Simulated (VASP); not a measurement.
# HfZn2 (Fd-3m) in VASP: single point with r2SCAN

Aim: the single point of HfZn2 with r2SCAN.

Program: VASP 6.6.1. These are calculated values, not measurements. Logs are shortened: lines on timing, memory, paths and dates and some standing lists are left out, and cuts for length are marked.

**1. The cell of the first run**

The structure is cubic, space group Fd-3m (No. 227). The conventional cell has a = 7.283 Å, b = 7.283 Å, c = 7.283 Å, α = 90.00°, β = 90.00°, γ = 90.00°. Hf (site symmetry -43m) has 12 Zn at 3.02 Å and 4 Hf at 3.15 Å within 4.0 Å. Zn (site symmetry -3m) has 6 Zn at 2.58 Å and 6 Hf at 3.02 Å within 3.4 Å.

**2. Single point, r2SCAN**

Contents of POSCAR:

```
HfZn2
1.0
    0.0000000000      3.6416576300      3.6416576300
    3.6416576300      0.0000000000      3.6416576300
    3.6416576300      3.6416576300      0.0000000000
Hf Zn
2 4
Direct
    0.0000000000      0.0000000000      0.0000000000
    0.2500000000      0.2500000000      0.2500000000
    0.6250000000      0.6250000000      0.6250000000
    0.1250000000      0.6250000000      0.6250000000
    0.6250000000      0.6250000000      0.1250000000
    0.6250000000      0.1250000000      0.6250000000
```

Contents of INCAR.step1:

```
SYSTEM = HfZn2
PREC = Accurate
ENCUT = 550
ISMEAR = -1
SIGMA = 0.1
LREAL = .FALSE.
LASPH = .TRUE.
NELM = 120
NBANDS = 43
GGA = PE
ALGO = Normal
EDIFF = 1E-5
LWAVE = .TRUE.
LCHARG = .FALSE.
GGA_COMPAT = .FALSE.
```

Contents of INCAR.step2:

```
SYSTEM = HfZn2
PREC = Accurate
ENCUT = 550
EDIFF = 1E-6
ISMEAR = -1
SIGMA = 0.1
LREAL = .FALSE.
LASPH = .TRUE.
NELM = 120
ALGO = Normal
ISIF = 2
LWAVE = .FALSE.
LCHARG = .FALSE.
METAGGA = R2SCAN
LMIXTAU = .TRUE.
NBANDS = 43
ISTART = 1
GGA_COMPAT = .FALSE.
```

Contents of KPOINTS:

```
Automatic mesh
0
G
  8 8 8
  0 0 0
```

Potentials or basis: VASP PAW PBE potentials, release 64 (Hf_pv, Zn).

Command:

```console
cat potpaw_PBE.64/Hf_pv/POTCAR potpaw_PBE.64/Zn/POTCAR > POTCAR
cp INCAR.step1 INCAR
mpirun -np 1 vasp_std > vasp.out
cp INCAR.step2 INCAR
mpirun -np 1 vasp_std > vasp.out
```

OUTCAR:

```text
SYSTEM = HfZn2
   PREC = Accurate
   ENCUT = 550
   EDIFF = 1E-6
   ISMEAR = -1
   LREAL = .FALSE.
   LASPH = .TRUE.
   NELM = 120
   ISIF = 2
   METAGGA = R2SCAN
   ISTART = 1

 ion  position               nearest neighbor table
   1  0.000  0.000  0.000-   3 3.02   3 3.02   3 3.02   4 3.02   5 3.02   6 3.02   6 3.02   5 3.02
                             4 3.02   5 3.02   6 3.02   4 3.02   2 3.15   2 3.15   2 3.15   2 3.15
   2  0.250  0.250  0.250-   4 3.02   5 3.02   6 3.02   3 3.02   3 3.02   3 3.02   5 3.02   4 3.02
                             5 3.02   6 3.02   4 3.02   6 3.02   1 3.15   1 3.15   1 3.15   1 3.15
   3  0.625  0.625  0.625-   4 2.58   5 2.58   6 2.58   5 2.58   6 2.58   4 2.58   1 3.02   2 3.02
                             1 3.02   2 3.02   1 3.02   2 3.02
   4  0.125  0.625  0.625-   3 2.58   5 2.58   6 2.58   3 2.58   5 2.58   6 2.58   1 3.02   2 3.02
                             2 3.02   1 3.02   2 3.02   1 3.02
   5  0.625  0.625  0.125-   3 2.58   3 2.58   4 2.58   6 2.58   6 2.58   4 2.58   1 3.02   2 3.02
                             1 3.02   2 3.02   1 3.02   2 3.02
   6  0.625  0.125  0.625-   3 2.58   5 2.58   3 2.58   4 2.58   5 2.58   4 2.58   1 3.02   2 3.02
                             1 3.02   2 3.02   2 3.02   1 3.02

  LATTYP: Found a face centered cubic cell.
 ALAT       =     7.2833152600

  Lattice vectors:

 A1 = (   0.0000000000,   3.6416576300,   3.6416576300)
 A2 = (   3.6416576300,   0.0000000000,   3.6416576300)
 A3 = (   3.6416576300,   3.6416576300,   0.0000000000)

Analysis of symmetry for initial positions (statically):
=====================================================================
 Subroutine PRICEL returns:
 Original cell was already a primitive cell.

 Routine SETGRP: Setting up the symmetry group for a
 face centered cubic supercell.

 Subroutine GETGRP returns: Found 48 space group operations
 (whereof 24 operations were pure point group operations)
 out of a pool of 48 trial point group operations.

The static configuration has the point symmetry T_d .
 The point group associated with its full space group is O_h .

Analysis of symmetry for dynamics (positions and initial velocities):
=====================================================================
 Subroutine PRICEL returns:
 Original cell was already a primitive cell.

 Routine SETGRP: Setting up the symmetry group for a
 face centered cubic supercell.

 Subroutine GETGRP returns: Found 48 space group operations
 (whereof 24 operations were pure point group operations)
 out of a pool of 48 trial point group operations.

The dynamic configuration has the point symmetry T_d .
 The point group associated with its full space group is O_h .

 Subroutine INISYM returns: Found 48 space group operations
 (whereof 24 operations are pure point group operations),
 and found     1 'primitive' translations

----------------------------------------------------------------------------------------

                                     Primitive cell

  volume of cell :      96.5889

  direct lattice vectors                    reciprocal lattice vectors
     0.000000000  3.641657630  3.641657630    -0.137300112  0.137300112  0.137300112
     3.641657630  0.000000000  3.641657630     0.137300112 -0.137300112  0.137300112
     3.641657630  3.641657630  0.000000000     0.137300112  0.137300112 -0.137300112

  length of vectors
     5.150081610  5.150081610  5.150081610     0.237810770  0.237810770  0.237810770

  position of ions in fractional coordinates (direct lattice)
     0.000000000  0.000000000  0.000000000
     0.250000000  0.250000000  0.250000000
     0.625000000  0.625000000  0.625000000
     0.125000000  0.625000000  0.625000000
     0.625000000  0.625000000  0.125000000
     0.625000000  0.125000000  0.625000000

  ion indices of the primitive-cell ions
   primitive index   ion index
                 1           1
                 2           2
                 3           3
                 4           4
                 5           5
                 6           6

----------------------------------------------------------------------------------------

 KPOINTS: Automatic mesh

Automatic generation of k-mesh.
 Grid dimensions read from file:
 generate k-points for:    8    8    8

 Generating k-lattice:

  Cartesian coordinates                     Fractional coordinates (reciprocal lattice)
    -0.017162514  0.017162514  0.017162514     0.125000000  0.000000000  0.000000000
     0.017162514 -0.017162514  0.017162514     0.000000000  0.125000000  0.000000000
     0.017162514  0.017162514 -0.017162514     0.000000000  0.000000000  0.125000000

  Length of vectors
     0.029726346  0.029726346  0.029726346

  Shift w.r.t. Gamma in fractional coordinates (k-lattice)
     0.000000000  0.000000000  0.000000000

 Subroutine IBZKPT returns following result:
 ===========================================

 Found     29 irreducible k-points:

 Following reciprocal coordinates:
            Coordinates               Weight
  0.000000  0.000000  0.000000      1.000000
  0.125000  0.000000  0.000000      8.000000
  0.250000  0.000000  0.000000      8.000000
  0.375000  0.000000  0.000000      8.000000
  0.500000  0.000000  0.000000      4.000000
  0.125000  0.125000  0.000000      6.000000
[... 16 lines left out ...]
  0.500000  0.250000  0.125000     48.000000
 -0.375000  0.250000  0.125000     24.000000
 [... further k-points ...]
   k-points           NKPTS =     29   k-points in BZ     NKDIM =     29   number of bands    NBANDS=     43
   number of dos      NEDOS =    301   number of ions     NIONS =      6
   total plane-waves  NPLWV =  64000
   dimension x,y,z NGX =    40 NGY =   40 NGZ =   40
   dimension x,y,z NGXF=    80 NGYF=   80 NGZF=   80
   ions per type =               2   4
   NGX,Y,Z   is equivalent  to a cutoff of  12.91, 12.91, 12.91 a.u.
   NGXF,Y,Z  is equivalent  to a cutoff of  25.82, 25.82, 25.82 a.u.
 SYSTEM =  HfZn2
   PREC   = accura    normal or accurate (medium, high low for compatibility)
   ISTART =      1    job   : 0-new  1-cont  2-samecut
   ICHARG =      0    charge: 1-file 2-atom 10-const
   ISPIN  =      1    spin polarized calculation?
   LNONCOLLINEAR =      F non collinear calculations
   LSORBIT =      F    spin-orbit coupling
   LASPH  =      T    aspherical Exc in radial PAW
   ENCUT  =  550.0 eV  40.42 Ry    6.36 a.u.   9.85  9.85  9.85*2*pi/ulx,y,z
   NELM   =    120;   NELMIN=  2; NELMDL=  0     # of ELM steps
   EDIFF  = 0.1E-05   stopping-criterion for ELM
   LREAL  =      F    real-space projection
   EDIFFG = 0.1E-04   stopping-criterion for IOM
   NSW    =      0    number of steps for IOM
   IBRION =     -1    ionic relax: 0-MD 1-quasi-New 2-CG
   NFREE  =      0    steps in history (QN), initial steepest desc. (CG)
   ISIF   =      2    stress and relaxation
   ISYM   =      2    0-nonsym 1-usesym 2-fastsym
   POTIM  = 0.5000    time-step for ionic-motion
   TEBEG  =    0.0;   TEEND  =   0.0 temperature during run
   PSTRESS=    0.0 pullay stress
   NELECT =      68.0000    total number of electrons
   NUPDOWN=      -1.0000    fix difference up-down
   EMIN   =  10.00;   EMAX   =-10.00  energy-range for DOS
   EFERMI =   0.00;   METHOD = LEGACY
   ISMEAR =    -1;   SIGMA  =   0.10  broadening in eV -4-tet -1-fermi 0-gaus
   EFERMI_NEDOS =   21; number of points for ismear=-14 and -15
   IALGO  =     38    algorithm
   IMIX   =      4    mixing-type and parameters
     AMIX     =   0.40;   BMIX     =  1.00
     AMIX_MAG =   1.60;   BMIX_MAG =  1.00
  volume/ion in A,a.u.               =      16.10       108.64
  Fermi-wavevector in a.u.,A,eV,Ry     =   1.456360  2.752121 28.857738  2.120984
  Thomas-Fermi vector in A             =   2.573287
   LORBIT       =      0    0 simple, 1 ext, 2 COOP (PROOUT), +10 PAW based schemes
   METAGGA = R2SCAN    functional components
   LHFCALC =     F    Hartree Fock is set to
   AEXX    =    0.0000 exact exchange contribution
   IVDW    =     0    specifies the selected vdW correction
   LEPSILON=     F    determine dielectric tensor
   LRPA    =     F    only Hartree local field effects (RPA)
 non-spin polarized calculation
  energy-cutoff  :      550.00
  volume of cell :       96.59
 maximum number of plane-waves:      2842
   NGX = 19   NGY = 19   NGZ = 19

 number of electron      68.0000020 magnetization

 Free energy of the ion-electron system (eV)
  ---------------------------------------------------
  ext. energy  EPLUGINS =         0.00000000
  ---------------------------------------------------
  free energy    TOTEN  =      -127.51199499 eV

  energy without entropy =     -127.32028475  energy(sigma->0) =     -127.41613987

 E-fermi :   3.9352     XC(G=0): -12.9936

 val. band max:        3.9239222533   @ k =  -0.3750   0.2500   0.0000
 cond. band min:       3.9582555796   @ k =  -0.3750   0.2500   0.1250
 fundamental gap:      0.0343333263
 Fermi energy:         3.9351739489

 k-point     1 :       0.0000    0.0000    0.0000
  band No.  band energies     occupation
      1     -27.8759      2.00000
      2     -27.8759      2.00000
      3     -27.8759      2.00000
      4     -27.6418      2.00000
      5     -27.6418      2.00000
      6     -27.6418      2.00000
[... 35 lines left out ...]
     42       8.4512      0.00000
     43      10.8835      0.00000

 k-point     2 :       0.1250    0.0000    0.0000
  band No.  band energies     occupation
      1     -27.8799      2.00000
      2     -27.8799      2.00000
      3     -27.8752      2.00000
      4     -27.6436      2.00000
      5     -27.6377      2.00000
      6     -27.6377      2.00000
[... 35 lines left out ...]
     42       8.3496      0.00000
     43       9.7059      0.00000

 k-point     3 :       0.2500    0.0000    0.0000
  band No.  band energies     occupation
      1     -27.8891      2.00000
      2     -27.8891      2.00000
      3     -27.8741      2.00000
      4     -27.6472      2.00000
      5     -27.6284      2.00000
      6     -27.6284      2.00000
[... 35 lines left out ...]
     42       8.5748      0.00000
     43       9.3150      0.00000

 k-point     4 :       0.3750    0.0000    0.0000
  band No.  band energies     occupation
      1     -27.8977      2.00000
      2     -27.8977      2.00000
      3     -27.8740      2.00000
      4     -27.6500      2.00000
      5     -27.6197      2.00000
      6     -27.6197      2.00000
[... 863 lines left out ...]
     42       8.9476      0.00000
     43       9.1305      0.00000

 k-point    23 :       0.5000    0.2500    0.1250
  band No.  band energies     occupation
      1     -27.9223      2.00000
      2     -27.9078      2.00000
      3     -27.8325      2.00000
      4     -27.6899      2.00000
      5     -27.6100      2.00000
      6     -27.5977      2.00000
[... 35 lines left out ...]
     42       8.9892      0.00000
     43       9.7600      0.00000

 k-point    24 :      -0.3750    0.2500    0.1250
  band No.  band energies     occupation
      1     -27.9265      2.00000
      2     -27.9113      2.00000
      3     -27.8265      2.00000
      4     -27.6962      2.00000
      5     -27.6065      2.00000
      6     -27.5940      2.00000
[... 35 lines left out ...]
     42       9.4855      0.00000
     43       9.9545      0.00000

 [... further k-points ...]

------------------------ aborting loop because EDIFF is reached ----------------------------------------

  FORCE on cell =-STRESS in cart. coord.  units (eV):
  Direction    XX          YY          ZZ          XY          YZ          ZX
  --------------------------------------------------------------------------------------
  -------------------------------------------------------------------------------------
  Total       -0.0882512     -0.0882512     -0.0882512      0.0000000     -0.0000000      0.0000000
  in kB       -1.4638742     -1.4638742     -1.4638742      0.0000000     -0.0000000      0.0000000
  external PRESSURE =      -1.4638742 kB  Pullay stress =       0.0000000 kB

 VOLUME and BASIS-vectors are now :
 -----------------------------------------------------------------------------
  energy-cutoff  :      550.00
  volume of cell :       96.59
      direct lattice vectors                 reciprocal lattice vectors
     0.000000000  3.641657630  3.641657630    -0.137300112  0.137300112  0.137300112
     3.641657630  0.000000000  3.641657630     0.137300112 -0.137300112  0.137300112
     3.641657630  3.641657630  0.000000000     0.137300112  0.137300112 -0.137300112

 POSITION                                       TOTAL-FORCE (eV/Angst)
 -----------------------------------------------------------------------------------
      0.00000      0.00000      0.00000        -0.000000      0.000000     -0.000000
      1.82083      1.82083      1.82083         0.000000     -0.000000      0.000000
      4.55207      4.55207      4.55207         0.000000     -0.000000     -0.000000
      4.55207      2.73124      2.73124         0.000000     -0.000000     -0.000000
      2.73124      2.73124      4.55207         0.000000     -0.000000     -0.000000
      2.73124      4.55207      2.73124         0.000000     -0.000000     -0.000000
 -----------------------------------------------------------------------------------
    total drift:                                0.000000      0.000000      0.000000

  FREE ENERGIE OF THE ION-ELECTRON SYSTEM (eV)
  ---------------------------------------------------
  free  energy   TOTEN  =      -127.5119949945 eV

  energy  without entropy=     -127.3202847482  energy(sigma->0) =     -127.41613987
```

It took 18 min on 1 thread of Intel Xeon 8259CL, shared host; peak memory 0.32 GiB.

What came out:

```yaml
Free_energy: -127.5120 eV
Pressure: -0.1 GPa
Band_gap_on_the_k_mesh: zero (bands 34 and 35 overlap by 1.60 eV)
```

Caveat: the PAW data sets were made with another functional, which shifts forces and pressure a little; spin-orbit coupling is left out, which moves the levels of the heavy elements.

The gap in the log of VASP goes by the Fermi energy; the results here count the filled bands.